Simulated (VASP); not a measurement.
# How smearing change a VASP run on Rb2CuNCl6, part 2 of 4

A convergence test on Rb2CuNCl6: the smearing. The atoms are off their equilibrium sites, so that forces can be compared too. The series runs use PBE, on a cell relaxed with PBE. The cell is invented: it takes the structure of a Materials Project entry for Cs2CuAsCl6 (space group 225 there), with some of its atoms replaced by other elements, volume scaled by an estimate. It may not be a known or stable phase. Left out of this account: 2 further runs (self-consistent run: it shows nothing beyond the runs told; self-consistent run: a spoilt try).

VASP 6.6.1; PBE, no spin polarisation; plane waves and PAW (Rb_sv, Cu, Cl, N); invented cell.

Still holding for the runs below: This run has no spin polarisation, although Cu can carry a moment. The k-mesh is coarse for a metal.

So far. Step 2 (Rough relaxation of the start cell): It ends with a largest force of 0.003 eV/Å and a pressure of 0.10 GPa. The relaxed cell has a = 9.633 Å (conventional setting).

### 3. Second relaxation

A relaxation keeps the plane waves of the cell it began with, so it is repeated from the new cell, on a basis made for it.

INCAR

```
SYSTEM = Rb2CuNCl6
PREC = Normal
ENCUT = 520
EDIFF = 1E-05
NELM = 60
ISMEAR = -1
SIGMA = 0.05
LREAL = .FALSE.
ALGO = Fast
GGA = PE
NBANDS = 48
LORBIT = 11
LWAVE = .FALSE.
LCHARG = .FALSE.
KPAR = 2
NCORE = 2
IBRION = 2
NSW = 40
ISIF = 3
EDIFFG = -0.04
```

POSCAR

```
Rb2CuNCl6
1.0
    0.0000000000      4.8164154268      4.8164154268
    4.8164154268      0.0000000000      4.8164154268
    4.8164154268      4.8164154268      0.0000000000
Rb Cu Cl N
2 1 6 1
Direct
    0.7500000000      0.7500000000      0.7500000000
    0.2500000000      0.2500000000      0.2500000000
    0.5000000000      0.5000000000      0.5000000000
    0.7532490510      0.2467509490      0.2467509490
    0.2467509490      0.2467509490      0.7532490510
    0.2467509490      0.7532490510      0.7532490510
    0.2467509490      0.7532490510      0.2467509490
    0.7532490510      0.2467509490      0.7532490510
    0.7532490510      0.7532490510      0.2467509490
    0.0000000000      0.0000000000      0.0000000000
```

KPOINTS

```
Automatic mesh
0
Gamma
3 3 3
0 0 0
```

The projector-augmented-wave data sets are Rb_sv, Cu, Cl and N (PBE family, release 64).

Started as:

```sh
$ mpirun -np 4 vasp_std
```

What it wrote:

```text
[... set-up lines as in an earlier step ...]
 entering main loop
       N       E                     dE             d eps       ncg     rms          rms(c)
DAV:   1     0.717689442086E+03    0.71769E+03   -0.33041E+04   384   0.151E+03
DAV:   2     0.756076736419E+02   -0.64208E+03   -0.59951E+03   416   0.356E+02
DAV:   3    -0.300645083810E+02   -0.10567E+03   -0.10270E+03   536   0.147E+02
DAV:   4    -0.361694834161E+02   -0.61050E+01   -0.60465E+01   520   0.342E+01
DAV:   5    -0.365305336853E+02   -0.36105E+00   -0.36057E+00   608   0.781E+00    0.433E+01
RMM:   6    -0.109133278383E+03   -0.72603E+02   -0.39089E+02   505   0.125E+02    0.394E+01
RMM:   7    -0.478486010131E+02    0.61285E+02   -0.10953E+02   391   0.517E+01    0.245E+01
RMM:   8    -0.336459491492E+02    0.14203E+02   -0.70877E+01   473   0.447E+01    0.277E+01
RMM:   9    -0.310731901968E+02    0.25728E+01   -0.65122E+00   434   0.940E+00    0.879E+00
RMM:  10    -0.306660773874E+02    0.40711E+00   -0.10477E+00   499   0.493E+00    0.727E+00
RMM:  11    -0.311175667988E+02   -0.45149E+00   -0.70778E-01   422   0.545E+00    0.779E+00
RMM:  12    -0.313243515961E+02   -0.20678E+00   -0.48622E-01   412   0.202E+00    0.788E+00
RMM:  13    -0.306231239873E+02    0.70123E+00   -0.35289E-01   476   0.401E+00    0.628E+00
RMM:  14    -0.300560447191E+02    0.56708E+00   -0.43594E-01   466   0.376E+00    0.379E+00
RMM:  15    -0.298991825618E+02    0.15686E+00   -0.17822E-01   485   0.230E+00    0.223E+00
RMM:  16    -0.300247689723E+02   -0.12559E+00   -0.11135E-01   469   0.187E+00    0.392E+00
RMM:  17    -0.299289000613E+02    0.95869E-01   -0.81742E-01   553   0.498E+00    0.382E+00
RMM:  18    -0.299119114954E+02    0.16989E-01   -0.11388E-02   464   0.637E-01    0.329E+00
RMM:  19    -0.299105009726E+02    0.14105E-02   -0.32607E-03   454   0.304E-01    0.338E+00
RMM:  20    -0.304667178654E+02   -0.55622E+00   -0.39575E-01   585   0.273E+00    0.944E+00
RMM:  21    -0.304140885227E+02    0.52629E-01   -0.68641E-03   488   0.477E-01    0.883E+00
RMM:  22    -0.300851721061E+02    0.32892E+00   -0.13511E-01   583   0.192E+00    0.610E+00
RMM:  23    -0.304459136972E+02   -0.36074E+00   -0.61313E-02   555   0.127E+00    0.940E+00
RMM:  24    -0.304290328112E+02    0.16881E-01   -0.12244E-03   439   0.229E-01    0.915E+00
RMM:  25    -0.303800362167E+02    0.48997E-01   -0.12656E-03   420   0.166E-01    0.881E+00
RMM:  26    -0.300832242175E+02    0.29681E+00   -0.45179E-02   589   0.110E+00    0.615E+00
RMM:  27    -0.300428103794E+02    0.40414E-01   -0.44015E-03   517   0.327E-01    0.574E+00
RMM:  28    -0.299140337332E+02    0.12878E+00   -0.24026E-02   576   0.918E-01    0.385E+00
RMM:  29    -0.298884524072E+02    0.25581E-01   -0.30499E-03   488   0.278E-01    0.346E+00
RMM:  30    -0.298070259815E+02    0.81426E-01   -0.48806E-02   598   0.124E+00    0.951E-01
RMM:  31    -0.297995741995E+02    0.74518E-02   -0.50889E-03   565   0.328E-01    0.855E-01
RMM:  32    -0.297936271775E+02    0.59470E-02   -0.52013E-03   541   0.414E-01    0.205E-01
RMM:  33    -0.297935867319E+02    0.40446E-04   -0.70155E-04   451   0.117E-01    0.377E-01
RMM:  34    -0.297932124894E+02    0.37424E-03   -0.73902E-05   348   0.623E-02    0.252E-01
RMM:  35    -0.297927710058E+02    0.44148E-03   -0.36107E-04   393   0.106E-01    0.646E-02
RMM:  36    -0.297927386744E+02    0.32331E-04   -0.63308E-05   314   0.366E-02    0.643E-02
RMM:  37    -0.297927145484E+02    0.24126E-04   -0.54916E-05   294   0.497E-02    0.171E-02
RMM:  38    -0.297927145712E+02   -0.22783E-07   -0.21228E-05   252   0.207E-02
   1 F= -.29792715E+02 E0= -.29772206E+02  d E =-.297927E+02
 curvature:   0.00 expect dE= 0.000E+00 dE for cont linesearch  0.000E+00
 trial: gam= 0.00000 g(F)=  0.430E-04 g(S)=  0.674E-03 ort = 0.000E+00 (trialstep = 0.100E+01)
 search vector abs. value=  0.717E-03
 reached required accuracy - stopping structural energy minimisation
```

Wall time 16 s (4 MPI ranks of Intel Xeon 6975P-C (Granite Rapids), shared host); peak memory 0.74 GiB.

Parts of OUTCAR (step 3):

```text
  LATTYP: Found a face centered cubic cell.
 ALAT       =     9.6328308536

The static configuration has the point symmetry O_h .

 Found      4 irreducible k-points:

   ENCUT  =  520.0 eV  38.22 Ry    6.18 a.u.  12.66 12.66 12.66*2*pi/ulx,y,z

   NELECT =      76.0000    total number of electrons

 E-fermi :   1.2919

 k-point     1 :       0.0000    0.0000    0.0000
  band No.  band energies     occupation
    ...
     34       0.6774      1.99999
     35       0.6774      1.99999
     36       0.6774      1.99999
     37       1.3014      0.90504
     38       1.3014      0.90504
     39       1.9781      0.00000
     40       1.9781      0.00000
     41       1.9781      0.00000
     42       6.9067      0.00000
     43       7.3099      0.00000
    ...

 k-point     2 :       0.3333    0.0000    0.0000
  band No.  band energies     occupation
    ...
     35       0.1911      2.00000
     36       0.4403      2.00000
     37       0.5583      2.00000
     38       0.5583      2.00000
     39       1.2879      1.03990
     40       2.9010      0.00000
     41       2.9010      0.00000
     42       7.8868      0.00000
     43       7.9568      0.00000
     44       8.3929      0.00000
    ...

  Total        0.2157577      0.2157577      0.2157577     -0.0000000     -0.0000000      0.0000000
  in kB        1.5469458      1.5469458      1.5469458     -0.0000000     -0.0000000      0.0000000
  external PRESSURE =       1.5469458 kB  Pullay stress =       0.0000000 kB

  energy-cutoff  :      520.00
  volume of cell :      223.46
      direct lattice vectors                 reciprocal lattice vectors
     0.000000000  4.816415427  4.816415427    -0.103811643  0.103811643  0.103811643
     4.816415427  0.000000000  4.816415427     0.103811643 -0.103811643  0.103811643
     4.816415427  4.816415427  0.000000000     0.103811643  0.103811643 -0.103811643

 POSITION                                       TOTAL-FORCE (eV/Angst)
 -----------------------------------------------------------------------------------
      7.22462      7.22462      7.22462         0.000000      0.000000     -0.000000
      2.40821      2.40821      2.40821        -0.000000      0.000000     -0.000000
      4.81642      4.81642      4.81642        -0.000000      0.000000     -0.000000
      2.37691      4.81642      4.81642        -0.012185      0.000000      0.000000
      4.81642      4.81642      2.37691        -0.000000      0.000000     -0.012185
      7.25592      4.81642      4.81642         0.012185      0.000000      0.000000
      4.81642      2.37691      4.81642        -0.000000     -0.012185      0.000000
      4.81642      7.25592      4.81642        -0.000000      0.012185      0.000000
      4.81642      4.81642      7.25592        -0.000000      0.000000      0.012185
      0.00000      0.00000      0.00000        -0.000000      0.000000      0.000000
 -----------------------------------------------------------------------------------
    total drift:                                0.000000      0.000000      0.000000

  FREE ENERGIE OF THE ION-ELECTRON SYSTEM (eV)
  ---------------------------------------------------
  free  energy   TOTEN  =       -29.7927145712 eV

  energy  without entropy=      -29.7516971172  energy(sigma->0) =      -29.77220584

 total charge
# of ion       s       p       d       tot
------------------------------------------
    1        1.938   5.356   0.022   7.316
    2        1.938   5.356   0.022   7.316
    3        0.319   0.265   9.138   9.722
    4        1.613   3.448   0.000   5.061
    5        1.613   3.448   0.000   5.061
    6        1.613   3.448   0.000   5.061
    7        1.613   3.448   0.000   5.061
    8        1.613   3.448   0.000   5.061
    9        1.613   3.448   0.000   5.061
   10        1.425   1.800   0.000   3.226
--------------------------------------------------
tot         15.297  33.468   9.183  57.948

[... 5 parts as in an earlier step ...]

[... 4 further parts left out ...]
```

CONTCAR:

```
Rb2CuNCl6
   1.00000000000000
     0.0000000000000000    4.8164154267999999    4.8164154267999999
     4.8164154267999999    0.0000000000000000    4.8164154267999999
     4.8164154267999999    4.8164154267999999    0.0000000000000000
  Rb              Cu              Cl              N
     2     1     6     1
Direct
     0.7500000000000000    0.7500000000000000    0.7500000000000000
     0.2500000000000000    0.2500000000000000    0.2500000000000000
     0.5000000000000000    0.5000000000000000    0.5000000000000000
     0.7532490509999974    0.2467509490000026    0.2467509490000026
     0.2467509490000026    0.2467509490000026    0.7532490509999974
     0.2467509490000026    0.7532490509999974    0.7532490509999974
     0.2467509490000026    0.7532490509999974    0.2467509490000026
     0.7532490509999974    0.2467509490000026    0.7532490509999974
     0.7532490509999974    0.7532490509999974    0.2467509490000026
     0.0000000000000000    0.0000000000000000    0.0000000000000000
```

Oxides and halides of Cu are often magnetic insulators, and a metal at this level, without U or exact exchange, may be an artefact.

Little changed from the start: no atom moved by 0.005 Å and no cell edge by 0.1 %.

This step gave:

| Item | Value |
| --- | --- |
| free energy (TOTEN) | -29.79 eV |
| energy at zero smearing | -29.77 eV |
| pressure | 0.1547 GPa |
| SCF cycles over all ionic steps | 38 |

It ends with a largest force of 0.012 eV/Å and a pressure of 0.15 GPa. The volume moved by under 0.01 %: the run met its threshold at the first step.

### 4. Smearing: ISMEAR = -1, SIGMA = 0.01

Smearing steadies the sum over the Fermi surface at the price of an entropy term.

INCAR

```
SYSTEM = Rb2CuNCl6
PREC = Accurate
ENCUT = 520
EDIFF = 1E-06
NELM = 100
ISMEAR = -1
SIGMA = 0.01
LREAL = .FALSE.
ALGO = Normal
GGA = PE
NBANDS = 48
LORBIT = 11
LWAVE = .FALSE.
LCHARG = .FALSE.
KPAR = 4
ISIF = 2
```

POSCAR

```
Rb2CuNCl6
1.0
    0.0000000000      4.8164154268      4.8164154268
    4.8164154268      0.0000000000      4.8164154268
    4.8164154268      4.8164154268      0.0000000000
Rb Cu Cl N
2 1 6 1
Direct
    0.7521530000      0.7454630000      0.7588560000
    0.2476110000      0.2451420000      0.2511600000
    0.5018540000      0.5019570000      0.4879290000
    0.7510290000      0.2401750000      0.2574910000
    0.2499980000      0.2554020000      0.7451750000
    0.2487820000      0.7522080000      0.7522220000
    0.2445870000      0.7426180000      0.2548610000
    0.7518600000      0.2497790000      0.7537130000
    0.7599840000      0.7457020000      0.2528220000
   -0.0062960000     -0.0021070000      0.0036180000
```

KPOINTS

```
Automatic mesh
0
Gamma
5 5 5
0 0 0
```

The structure was displaced a little from the last result, to break its symmetry.

Started as:

```sh
$ mpirun -np 4 vasp_std
```

What it wrote:

```text
[banner, memory and clock lines left out]
running    4 mpi-ranks, on    1 nodes
 distrk:  each k-point on    1 cores,    4 groups
 distr:  one band on    1 cores,    1 groups

 POSCAR found type information on POSCAR RbCuClN
 POSCAR found :  4 types and      10 ions
 LDA part: xc-table for (Slater+PW92), standard interpolation
 POSCAR, INCAR and KPOINTS ok, starting setup
 FFT: planning ... GRIDC
 FFT: planning ... GRID_SOFT
 FFT: planning ... GRID
 WAVECAR not read
 entering main loop
       N       E                     dE             d eps       ncg     rms          rms(c)
DAV:   1     0.714755532031E+03    0.71476E+03   -0.32853E+04  6048   0.151E+03
DAV:   2     0.707462895346E+02   -0.64401E+03   -0.60438E+03  6608   0.351E+02
DAV:   3    -0.305068957511E+02   -0.10125E+03   -0.98377E+02  8456   0.145E+02
DAV:   4    -0.362470572377E+02   -0.57402E+01   -0.56743E+01  8272   0.340E+01
DAV:   5    -0.365958594705E+02   -0.34880E+00   -0.34847E+00  9960   0.740E+00    0.432E+01
DAV:   6    -0.108734989032E+03   -0.72139E+02   -0.13776E+03  7040   0.313E+02    0.381E+01
DAV:   7    -0.498351368257E+02    0.58900E+02   -0.74609E+01  7072   0.515E+01    0.238E+01
DAV:   8    -0.318610153166E+02    0.17974E+02   -0.64709E+01  7608   0.122E+02    0.136E+01
DAV:   9    -0.313433776242E+02    0.51764E+00   -0.78341E+00  8624   0.272E+01    0.894E+00
DAV:  10    -0.313075465477E+02    0.35831E-01   -0.97150E+00  7728   0.663E+01    0.146E+01
DAV:  11    -0.300299993319E+02    0.12775E+01   -0.56879E+00  9032   0.288E+01    0.410E+00
DAV:  12    -0.299004531187E+02    0.12955E+00   -0.47637E-01  8736   0.709E+00    0.334E+00
DAV:  13    -0.298307215527E+02    0.69732E-01   -0.94544E-02  8952   0.307E+00    0.191E+00
DAV:  14    -0.298016579232E+02    0.29064E-01   -0.82040E-02  8904   0.465E+00    0.829E-01
DAV:  15    -0.297934767437E+02    0.81812E-02   -0.11811E-02  8448   0.490E-01    0.460E-01
DAV:  16    -0.297921206924E+02    0.13561E-02   -0.17755E-02  9464   0.419E+00    0.572E-01
DAV:  17    -0.297894993871E+02    0.26213E-02   -0.10971E-02  8680   0.196E+00    0.157E-01
DAV:  18    -0.297894707030E+02    0.28684E-04   -0.56896E-04  8552   0.165E-01    0.140E-01
DAV:  19    -0.297893699271E+02    0.10078E-03   -0.13574E-04  9128   0.190E-01    0.884E-02
DAV:  20    -0.297893448183E+02    0.25109E-04   -0.10085E-04  9008   0.135E-01    0.613E-02
DAV:  21    -0.297893232521E+02    0.21566E-04   -0.31449E-04  8496   0.399E-01    0.379E-02
DAV:  22    -0.297893273392E+02   -0.40870E-05   -0.60774E-05  8560   0.530E-02    0.368E-02
DAV:  23    -0.297893164961E+02    0.10843E-04   -0.12489E-05  8104   0.912E-02    0.248E-02
DAV:  24    -0.297893099946E+02    0.65015E-05   -0.29489E-05  8592   0.138E-01    0.102E-02
DAV:  25    -0.297893110103E+02   -0.10157E-05   -0.12936E-05  7640   0.401E-02    0.133E-02
DAV:  26    -0.297893095624E+02    0.14478E-05   -0.14614E-05  7336   0.811E-02    0.536E-03
DAV:  27    -0.297893094529E+02    0.10951E-06   -0.53608E-07  4136   0.530E-03
   1 F= -.29789309E+02 E0= -.29788595E+02  d E =-.142962E-02
```

The job ended after 5.1 min (4 MPI ranks; peak memory 3.2 GiB; 20 min of CPU time).

From OUTCAR (step 4):

```text
 Subroutine GETGRP returns: Found  1 space group operations
 (whereof  1 operations were pure point group operations)

The static configuration has the point symmetry C_1 .

 Found     63 irreducible k-points:

   k-points           NKPTS =     63   k-points in BZ     NKDIM =     63   number of bands    NBANDS=     48

   dimension x,y,z NGX =    54 NGY =   54 NGZ =   54
   dimension x,y,z NGXF=   108 NGYF=  108 NGZF=  108

   NELECT =      76.0000    total number of electrons

 E-fermi :   1.3650

 k-point     1 :       0.0000    0.0000    0.0000
  band No.  band energies     occupation
    ...
     33       0.0750      2.00000
     34       0.6705      2.00000
     35       0.6715      2.00000
     36       0.6731      2.00000
     37       1.3650      0.99907
     38       1.3810      0.33592
     39       1.8311      0.00000
     40       1.9291      0.00000
     41       1.9799      0.00000
     42       6.9115      0.00000
    ...

 k-point     2 :       0.2000    0.0000    0.0000
  band No.  band energies     occupation
    ...
     34       0.3921      2.00000
     35       0.4270      2.00000
     36       0.5823      2.00000
     37       0.8152      2.00000
     38       0.8194      2.00000
     39       1.5781      0.00000
     40       2.4914      0.00000
     41       2.5359      0.00000
     42       7.3547      0.00000
     43       7.6974      0.00000
    ...

  Total        0.3606405      0.3726384      0.2366421     -0.0380446      0.1201127      0.0108339
  in kB        2.5857305      2.6717531      1.6966836     -0.2727735      0.8611877      0.0776775
  external PRESSURE =       2.3180557 kB  Pullay stress =       0.0000000 kB

 POSITION                                       TOTAL-FORCE (eV/Angst)
 -----------------------------------------------------------------------------------
      7.24543      7.27765      7.21314         0.016400     -0.051634     -0.020687
      2.39040      2.40229      2.37330        -0.030930      0.032267      0.027674
      4.76770      4.76721      4.83477         0.211330      0.194276     -0.124277
      2.39697      4.85745      4.77405        -0.269448     -0.051488      0.067448
      4.81919      4.79317      2.43422         0.002216      0.096733     -0.164231
      7.24596      4.82125      4.82118         0.168774      0.003773      0.025899
      4.80427      2.40555      4.75479         0.000741     -0.191086      0.171371
      4.83323      7.25147      4.82431        -0.000454      0.254058     -0.050099
      4.80931      4.87809      7.25201         0.015270     -0.142958      0.217374
      4.82369      4.80352      9.59236        -0.113898     -0.143942     -0.150473
 -----------------------------------------------------------------------------------
    total drift:                                0.000306      0.000518     -0.001010

  FREE ENERGIE OF THE ION-ELECTRON SYSTEM (eV)
  ---------------------------------------------------
  free  energy   TOTEN  =       -29.7893094529 eV

  energy  without entropy=      -29.7878798292  energy(sigma->0) =      -29.78859464

 total charge
# of ion       s       p       d       tot
------------------------------------------
    1        1.938   5.356   0.022   7.316
    2        1.938   5.356   0.022   7.316
    3        0.322   0.282   9.146   9.749
    4        1.613   3.454   0.000   5.067
    5        1.612   3.459   0.000   5.070
    6        1.613   3.446   0.000   5.059
    7        1.612   3.459   0.000   5.071
    8        1.614   3.440   0.000   5.054
    9        1.614   3.441   0.000   5.055
   10        1.424   1.795   0.000   3.220
--------------------------------------------------
tot         15.299  33.488   9.191  57.977

[... 3 parts as in an earlier step ...]

[... 7 further parts left out ...]
```

Numbers from this step:

```yaml
scf_cycles: 27
irreducible_k_points: 63
symmetry_operations: 1
energy_at_zero_smearing: -29.79 eV
fermi_energy: 1.365 eV
pressure: 0.2318 GPa
```

The series starts at -2.9789 eV an atom and 0.23 GPa, after 27 cycles in 5.1 min. The entropy term T·S comes to 0.14 meV an atom in size.

(Part 2 of 4 ends here.)

[Lines on the potential files, build, host, timing and source positions are cut from VASP's logs without a mark.]

[Logs are printed without paths, hosts, clocks, repeated set-up lines and the standing remarks that a program may print on its own settings, such as how far it seeks lower states.]

[Hosts, paths, dates, database ids (printed as entryN), source tags and the programs' standing remarks are cut or masked in the printed files.]

[A measured line is paired with the nearest computed mode of its activity, which favours agreement.]

[In band tables of VASP the shares of atoms and orbitals are scaled to a sum of 1 inside the atoms' spheres.]
